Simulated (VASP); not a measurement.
# PIr2 (Fm-3m) in VASP: further runs

Runs on PIr2. Level: PBEsol. Tasks: single point.

All numbers are computed with VASP 6.6.1; they aren't measurements. Logs are shortened: lines on timing, memory, paths and dates and some standing lists are left out, and cuts for length are marked.

## Step 1: The cell of the first run

Symmetry: Fm-3m, No. 225, cubic system. Conventional cell: a = 5.587 Å, b = 5.587 Å, c = 5.587 Å, α = 90.00°, β = 90.00°, γ = 90.00°. Within 3.2 Å of P (site symmetry m-3m) lie 8 Ir at 2.42 Å. Ir (site symmetry -43m) has 4 P at 2.42 Å and 6 Ir at 2.79 Å within 3.2 Å.

## Step 2: Single point, PBEsol (14.54 Å³/atom)

INCAR

```
SYSTEM = PIr2
  ALGO = Normal
  EDIFF = 1E-6
  ENCUT = 560
  GGA = PS
  GGA_COMPAT = .False.
  ISIF = 2
  ISMEAR = 0
  LASPH = .True.
  LCHARG = .False.
  LREAL = .False.
  LWAVE = .False.
  NBANDS = 26
  NELM = 120
  PREC = Accurate
  SIGMA = 0.1
```

KPOINTS

```
k-points
0
Gamma
  14 14 14
  0 0 0
```

POSCAR

```
PIr2
1.0
    0.0000000000      2.7937333437      2.7937333437
    2.7937333437      0.0000000000      2.7937333437
    2.7937333437      2.7937333437      0.0000000000
P Ir
1 2
Direct
    0.0000000000      0.0000000000      0.0000000000
    0.2500000000      0.2500000000      0.2500000000
    0.7500000000      0.7500000000      0.7500000000
```

Potentials or basis: VASP PAW PBE potentials, release 64 (P, Ir_sv_GW).

On the command line:

```
> cat potpaw_PBE.64/P/POTCAR potpaw_PBE.64/Ir_sv_GW/POTCAR > POTCAR
> mpirun -np 1 vasp_std > vasp.out
```

OUTCAR:

```text
SYSTEM = PIr2
   EDIFF = 1E-6
   ENCUT = 560
   GGA = PS
   ISIF = 2
   ISMEAR = 0
   LASPH = .True.
   LREAL = .False.
   NELM = 120
   PREC = Accurate

 ion  position               nearest neighbor table
   1  0.000  0.000  0.000-   3 2.42   3 2.42   3 2.42   2 2.42   3 2.42   2 2.42   2 2.42   2 2.42

   2  0.250  0.250  0.250-   1 2.42   1 2.42   1 2.42   1 2.42   3 2.79   3 2.79   3 2.79   3 2.79
                             3 2.79   3 2.79
   3  0.750  0.750  0.750-   1 2.42   1 2.42   1 2.42   1 2.42   2 2.79   2 2.79   2 2.79   2 2.79
                             2 2.79   2 2.79

  LATTYP: Found a face centered cubic cell.
 ALAT       =     5.5874666874

  Lattice vectors:

 A1 = (   0.0000000000,   2.7937333437,   2.7937333437)
 A2 = (   2.7937333437,   0.0000000000,   2.7937333437)
 A3 = (   2.7937333437,   2.7937333437,   0.0000000000)

Analysis of symmetry for initial positions (statically):
=====================================================================
 Subroutine PRICEL returns:
 Original cell was already a primitive cell.

 Routine SETGRP: Setting up the symmetry group for a
 face centered cubic supercell.

 Subroutine GETGRP returns: Found 48 space group operations
 (whereof 48 operations were pure point group operations)
 out of a pool of 48 trial point group operations.

The static configuration has the point symmetry O_h .

Analysis of symmetry for dynamics (positions and initial velocities):
=====================================================================
 Subroutine PRICEL returns:
 Original cell was already a primitive cell.

 Routine SETGRP: Setting up the symmetry group for a
 face centered cubic supercell.

 Subroutine GETGRP returns: Found 48 space group operations
 (whereof 48 operations were pure point group operations)
 out of a pool of 48 trial point group operations.

The dynamic configuration has the point symmetry O_h .

 Subroutine INISYM returns: Found 48 space group operations
 (whereof 48 operations are pure point group operations),
 and found     1 'primitive' translations

----------------------------------------------------------------------------------------

                                     Primitive cell

  volume of cell :      43.6099

  direct lattice vectors                    reciprocal lattice vectors
     0.000000000  2.793733344  2.793733344    -0.178971984  0.178971984  0.178971984
     2.793733344  0.000000000  2.793733344     0.178971984 -0.178971984  0.178971984
     2.793733344  2.793733344  0.000000000     0.178971984  0.178971984 -0.178971984

  length of vectors
     3.950935584  3.950935584  3.950935584     0.309988570  0.309988570  0.309988570

  position of ions in fractional coordinates (direct lattice)
     0.000000000  0.000000000  0.000000000
     0.250000000  0.250000000  0.250000000
     0.750000000  0.750000000  0.750000000

  ion indices of the primitive-cell ions
   primitive index   ion index
                 1           1
                 2           2
                 3           3

----------------------------------------------------------------------------------------

 KPOINTS: k-points

Automatic generation of k-mesh.
 Grid dimensions read from file:
 generate k-points for:   14   14   14

 Generating k-lattice:

  Cartesian coordinates                     Fractional coordinates (reciprocal lattice)
    -0.012783713  0.012783713  0.012783713     0.071428571  0.000000000  0.000000000
     0.012783713 -0.012783713  0.012783713     0.000000000  0.071428571  0.000000000
     0.012783713  0.012783713 -0.012783713     0.000000000  0.000000000  0.071428571

  Length of vectors
     0.022142041  0.022142041  0.022142041

  Shift w.r.t. Gamma in fractional coordinates (k-lattice)
     0.000000000  0.000000000  0.000000000

 Subroutine IBZKPT returns following result:
 ===========================================

 Found    104 irreducible k-points:

 Following reciprocal coordinates:
            Coordinates               Weight
  0.000000  0.000000  0.000000      1.000000
  0.071429  0.000000  0.000000      8.000000
  0.142857  0.000000  0.000000      8.000000
  0.214286  0.000000  0.000000      8.000000
  0.285714  0.000000  0.000000      8.000000
  0.357143  0.000000  0.000000      8.000000
[... 16 lines left out ...]
  0.214286  0.142857  0.000000     24.000000
  0.285714  0.142857  0.000000     24.000000
 [... further k-points ...]
   k-points           NKPTS =    104   k-points in BZ     NKDIM =    104   number of bands    NBANDS=     26
   number of dos      NEDOS =    301   number of ions     NIONS =      3
   total plane-waves  NPLWV =  27000
   dimension x,y,z NGX =    30 NGY =   30 NGZ =   30
   dimension x,y,z NGXF=    60 NGYF=   60 NGZF=   60
   ions per type =               1   2
   NGX,Y,Z   is equivalent  to a cutoff of  12.62, 12.62, 12.62 a.u.
   NGXF,Y,Z  is equivalent  to a cutoff of  25.25, 25.25, 25.25 a.u.
 SYSTEM =  PIr2
[... 54 lines left out ...]

  energy without entropy =      -27.83457739  energy(sigma->0) =      -27.83628237

 E-fermi :  11.0145     XC(G=0): -13.3278

 val. band max:       10.9865785875   @ k =   0.3571   0.1429   0.0000
 cond. band min:      11.0194747917   @ k =  -0.1429   0.0714   0.0000
 fundamental gap:      0.0328962042
 Fermi energy:        11.0145085039

 k-point     1 :       0.0000    0.0000    0.0000
  band No.  band energies     occupation
      1     -81.2451      2.00000
      2     -81.1996      2.00000
      3     -38.1927      2.00000
      4     -38.1927      2.00000
      5     -38.1927      2.00000
      6     -37.9376      2.00000
[... 18 lines left out ...]
     25      15.9310      0.00000
     26      15.9310      0.00000

 k-point     2 :       0.0714    0.0000    0.0000
  band No.  band energies     occupation
      1     -81.2434      2.00000
      2     -81.1998      2.00000
      3     -38.1895      2.00000
      4     -38.1895      2.00000
      5     -38.1895      2.00000
      6     -37.9406      2.00000
[... 18 lines left out ...]
     25      16.3068      0.00000
     26      16.3068      0.00000

 k-point     3 :       0.1429    0.0000    0.0000
  band No.  band energies     occupation
      1     -81.2420      2.00000
      2     -81.2012      2.00000
      3     -38.1815      2.00000
      4     -38.1803      2.00000
      5     -38.1803      2.00000
      6     -37.9523      2.00000
[... 18 lines left out ...]
     25      17.0434      0.00000
     26      17.0434      0.00000

 k-point     4 :       0.2143    0.0000    0.0000
  band No.  band energies     occupation
      1     -81.2395      2.00000
      2     -81.2040      2.00000
      3     -38.1688      2.00000
      4     -38.1657      2.00000
      5     -38.1657      2.00000
      6     -37.9703      2.00000
[... 18 lines left out ...]
     25      17.8125      0.00000
     26      17.8125      0.00000

 k-point     5 :       0.2857    0.0000    0.0000
  band No.  band energies     occupation
      1     -81.2359      2.00000
      2     -81.2075      2.00000
      3     -38.1510      2.00000
      4     -38.1462      2.00000
      5     -38.1462      2.00000
      6     -37.9931      2.00000
[... 18 lines left out ...]
     25      18.4319      0.00000
     26      18.4319      0.00000

 k-point     6 :       0.3571    0.0000    0.0000
  band No.  band energies     occupation
      1     -81.2316      2.00000
      2     -81.2115      2.00000
      3     -38.1287      2.00000
      4     -38.1226      2.00000
      5     -38.1226      2.00000
      6     -38.0195      2.00000
[... 427 lines left out ...]
 k-point    21 :      -0.0714    0.0714    0.0000
  band No.  band energies     occupation
      1     -81.2426      2.00000
      2     -81.2006      2.00000
      3     -38.1960      2.00000
      4     -38.1792      2.00000
      5     -38.1786      2.00000
      6     -37.9530      2.00000
[... 18 lines left out ...]
     25      16.3592      0.00000
     26      16.9857      0.00000

 k-point    22 :       0.1429    0.1429    0.0000
  band No.  band energies     occupation
      1     -81.2416      2.00000
      2     -81.2017      2.00000
      3     -38.1990      2.00000
      4     -38.1990      2.00000
      5     -38.1343      2.00000
      6     -38.0009      2.00000
[... 18 lines left out ...]
     25      17.1575      0.00000
     26      17.1575      0.00000

 k-point    23 :       0.2143    0.1429    0.0000
  band No.  band energies     occupation
      1     -81.2398      2.00000
      2     -81.2036      2.00000
      3     -38.1993      2.00000
      4     -38.1989      2.00000
      5     -38.1062      2.00000
      6     -38.0319      2.00000
[... 18 lines left out ...]
     25      17.7092      0.00000
     26      17.7256      0.00000

 k-point    24 :       0.2857    0.1429    0.0000
  band No.  band energies     occupation
      1     -81.2370      2.00000
      2     -81.2063      2.00000
      3     -38.1936      2.00000
      4     -38.1923      2.00000
      5     -38.0758      2.00000
      6     -38.0645      2.00000
[... 18 lines left out ...]
     25      18.2861      0.00000
     26      18.2987      0.00000

 [... further k-points ...]
[... 5 lines left out ...]
  --------------------------------------------------------------------------------------
  -------------------------------------------------------------------------------------
  Total       -2.5897331     -2.5897331     -2.5897331      0.0000000     -0.0000000      0.0000000
  in kB      -95.1438539    -95.1438539    -95.1438539      0.0000000     -0.0000000      0.0000000
  external PRESSURE =     -95.1438539 kB  Pullay stress =       0.0000000 kB

 VOLUME and BASIS-vectors are now :
 -----------------------------------------------------------------------------
  energy-cutoff  :      560.00
  volume of cell :       43.61
      direct lattice vectors                 reciprocal lattice vectors
     0.000000000  2.793733344  2.793733344    -0.178971984  0.178971984  0.178971984
     2.793733344  0.000000000  2.793733344     0.178971984 -0.178971984  0.178971984
     2.793733344  2.793733344  0.000000000     0.178971984  0.178971984 -0.178971984

 POSITION                                       TOTAL-FORCE (eV/Angst)
 -----------------------------------------------------------------------------------
      0.00000      0.00000      0.00000        -0.000000     -0.000000     -0.000000
      1.39687      1.39687      1.39687         0.000000      0.000000     -0.000000
      4.19060      4.19060      4.19060         0.000000     -0.000000      0.000000
 -----------------------------------------------------------------------------------
    total drift:                               -0.000000      0.000000      0.000000

  FREE ENERGIE OF THE ION-ELECTRON SYSTEM (eV)
  ---------------------------------------------------
  free  energy   TOTEN  =       -27.8379873383 eV

  energy  without entropy=      -27.8345773946  energy(sigma->0) =      -27.83628237
```

Wall time 55 s (1 thread of Intel Xeon 6975P-C (Granite Rapids), shared host); peak memory 0.26 GiB.

What came out:

```
Free energy            : -27.8380 eV
Pressure               : -9.5 GPa
Band gap on the k mesh : zero (an odd number of electrons rules out a gap without spin polarisation)
```

Levels at points of the mesh, in eV from the Fermi level:
```csv
k point,band 17,band 18,band 19,band 20,band 21,band 22,band 23,band 24
"(0.00, 0.00, 0.00)",-0.52,0.32,1.54,1.54,4.29,4.29,4.29,4.92
"(0.50, 0.00, 0.00)",-2.70,-2.52,-2.52,-2.42,3.54,4.26,4.26,8.01
"(0.50, 0.50, 0.00)",-2.34,-0.83,-0.83,-0.07,1.40,1.64,5.24,6.28
```

Caveat: the cell stands under tension; the PAW data sets were made with another functional, which shifts forces and pressure a little; spin-orbit coupling is left out, which moves the levels of the heavy elements.

## Step 3: Single point, PBEsol (13.27 Å³/atom)

This run uses another cell than the first one, of 13.27 Å³/atom.

INCAR

```
SYSTEM = PIr2
PREC = Accurate
ENCUT = 560
EDIFF = 1E-6
ISMEAR = 0
SIGMA = 0.1
LREAL = .False.
LASPH = .True.
NELM = 120
ALGO = Normal
ISIF = 2
LWAVE = .False.
LCHARG = .True.
GGA = PS
LELF = .True.
LVHAR = .True.
NBANDS = 26
GGA_COMPAT = .False.
```

KPOINTS

```
Automatic mesh
0
Gamma
  14 14 14
  0 0 0
```

POSCAR

```
PIr2
1.0
    0.0000000000      2.7098702316      2.7098702316
    2.7098702316      0.0000000000      2.7098702316
    2.7098702316      2.7098702316      0.0000000000
P Ir
1 2
Direct
    0.0000000000      0.0000000000      0.0000000000
    0.2500000000      0.2500000000      0.2500000000
    0.7500000000      0.7500000000      0.7500000000
```

Potentials or basis: VASP PAW PBE potentials, release 64 (P, Ir_sv_GW).

On the command line:

```
> cat potpaw_PBE.64/P/POTCAR potpaw_PBE.64/Ir_sv_GW/POTCAR > POTCAR
> mpirun -np 1 vasp_std > vasp.out
```

Run time: 48 s. Hardware: 1 thread of Intel Xeon 6975P-C (Granite Rapids), shared host; peak memory 0.26 GiB.

It converged, with:

* Free energy: -27.7086 eV
* Pressure: 20.7 GPa
* Band gap on the k mesh: zero (an odd number of electrons rules out a gap without spin polarisation)

Levels at points of the mesh, in eV from the Fermi level:
| k point | band 17 | band 18 | band 19 | band 20 | band 21 | band 22 | band 23 | band 24 |
| --- | --- | --- | --- | --- | --- | --- | --- | --- |
| (0.00, 0.00, 0.00) | -0.58 | 0.52 | 1.84 | 1.84 | 4.74 | 4.74 | 4.74 | 5.16 |
| (0.50, 0.00, 0.00) | -3.12 | -2.89 | -2.89 | -2.75 | 4.31 | 4.84 | 4.84 | 8.45 |
| (0.50, 0.50, 0.00) | -2.70 | -1.01 | -1.01 | -0.04 | 1.67 | 1.94 | 5.91 | 7.07 |

Caveat: the cell stands under pressure; the PAW data sets were made with another functional, which shifts forces and pressure a little; spin-orbit coupling is left out, which moves the levels of the heavy elements.

## Step 4: Single point, PBEsol

This run uses another cell than the first one, of 14.11 Å³/atom.

INCAR

```
  PREC = Accurate
  ENCUT = 560
  EDIFF = 1E-6
  ISMEAR = 0
  SIGMA = 0.1
  LREAL = F
  LASPH = T
  NELM = 120
  ALGO = Normal
  ISIF = 2
  LWAVE = F
  LCHARG = F
  GGA = PS
  NBANDS = 26
  GGA_COMPAT = F
```

KPOINTS

```
regular mesh
0
Gamma
  14 14 14
```

POSCAR

```
PIr2
1.0
    0.0000000000      2.7663420372      2.7663420372
    2.7663420372      0.0000000000      2.7663420372
    2.7663420372      2.7663420372      0.0000000000
P Ir
1 2
Direct
    0.0000000000      0.0000000000      0.0000000000
    0.2500000000      0.2500000000      0.2500000000
    0.7500000000      0.7500000000      0.7500000000
```

On the command line:

```
> cat potpaw_PBE.64/P/POTCAR potpaw_PBE.64/Ir_sv_GW/POTCAR > POTCAR
> mpirun -np 1 vasp_std > vasp.out
```

It took 63 s on 1 thread of AMD EPYC 9R45 (Zen 5), shared host; peak memory 0.23 GiB.

Results (log left out):

```
Free energy            : -27.8721 eV
Pressure               : -1.2 GPa
Band gap on the k mesh : zero (an odd number of electrons rules out a gap without spin polarisation)
```

Levels at points of the mesh, in eV from the Fermi level:
```tsv
k point	band 18	band 19	band 20	band 21	band 22	band 23
(0.00, 0.00, 0.00)	0.39	1.63	1.63	4.44	4.44	4.44
(0.50, 0.00, 0.00)	-2.63	-2.63	-2.52	3.78	4.44	4.44
(0.50, 0.50, 0.00)	-0.88	-0.88	-0.06	1.48	1.73	5.45
```

Caveat: the PAW data sets were made with another functional, which shifts forces and pressure a little; spin-orbit coupling is left out, which moves the levels of the heavy elements.

## Step 5: Single point, PBEsol (13.69 Å³/atom)

This run uses another cell than the first one, of 13.69 Å³/atom.

INCAR

```
SYSTEM = PIr2
PREC     = Accurate       ! precision mode
ENCUT    = 560            ! plane-wave cutoff, eV
EDIFF    = 1E-6           ! SCF threshold, eV
ISMEAR   = 0              ! smearing method
SIGMA    = 0.1            ! smearing width, eV
LREAL    = .FALSE.        ! projectors in reciprocal space
LASPH    = .TRUE.         ! aspherical terms in the spheres
NELM     = 120            ! most SCF steps
ALGO     = Normal         ! electronic algorithm
ISIF     = 2              ! what is computed and relaxed
LWAVE    = .FALSE.        ! write WAVECAR
LCHARG   = .FALSE.        ! write CHGCAR
GGA      = PS             ! functional
NBANDS   = 26             ! bands
GGA_COMPAT= .FALSE.
```

KPOINTS

```
Automatic mesh
0
G
  14 14 14
  0 0 0
```

POSCAR

```
PIr2
1.0
    0.0000000000      2.7383972777      2.7383972777
    2.7383972777      0.0000000000      2.7383972777
    2.7383972777      2.7383972777      0.0000000000
P Ir
1 2
Direct
    0.0000000000      0.0000000000      0.0000000000
    0.2500000000      0.2500000000      0.2500000000
    0.7500000000      0.7500000000      0.7500000000
```

On the command line:

```
> cat potpaw_PBE.64/P/POTCAR potpaw_PBE.64/Ir_sv_GW/POTCAR > POTCAR
> mpirun -np 1 vasp_std > vasp.out
```

Run time: 49 s. Hardware: 1 thread of Intel Xeon 6975P-C (Granite Rapids), shared host; peak memory 0.25 GiB.

The run converged. Its results:

```
Free energy            : -27.8337 eV
Pressure               : 8.8 GPa
Band gap on the k mesh : zero (an odd number of electrons rules out a gap without spin polarisation)
```

Levels at points of the mesh, in eV from the Fermi level:
| k point | band 18 | band 19 | band 20 | band 21 | band 22 | band 23 |
| --- | --- | --- | --- | --- | --- | --- |
| (0.00, 0.00, 0.00) | 0.46 | 1.73 | 1.73 | 4.58 | 4.58 | 4.58 |
| (0.50, 0.00, 0.00) | -2.75 | -2.75 | -2.63 | 4.04 | 4.63 | 4.63 |
| (0.50, 0.50, 0.00) | -0.94 | -0.94 | -0.05 | 1.57 | 1.84 | 5.67 |

Caveat: the cell stands under pressure; the PAW data sets were made with another functional, which shifts forces and pressure a little; spin-orbit coupling is left out, which moves the levels of the heavy elements.

## Step 6: Summary

| cell | gap on the mesh (eV) | pressure (GPa) |
| --- | --- | --- |
| a = 3.951 Å, angles 60.0°, 3 atoms | none | -9.5 |
| a = 3.832 Å, angles 60.0°, 3 atoms | none | 20.7 |
| a = 3.912 Å, angles 60.0°, 3 atoms | none | -1.2 |
| a = 3.873 Å, angles 60.0°, 3 atoms | none | 8.8 |

Alike in all rows: task single point; level PBEsol; potentials or basis VASP PAW PBE potentials, release 64 (P, Ir_sv_GW); no spin polarisation; k mesh 14 × 14 × 14; cutoff (eV) 560; smearing gaussian 0.1 eV.

Caveats: the PAW data sets were made with another functional, which shifts forces and pressure a little; spin-orbit coupling is left out, which moves the levels of the heavy elements; the cell stands under pressure (at least some runs); the cell stands under tension (at least some runs).

Absolute energies hang on the potentials; compare differences alone.

The gap in the log of VASP goes by the Fermi energy; the results here count the filled bands.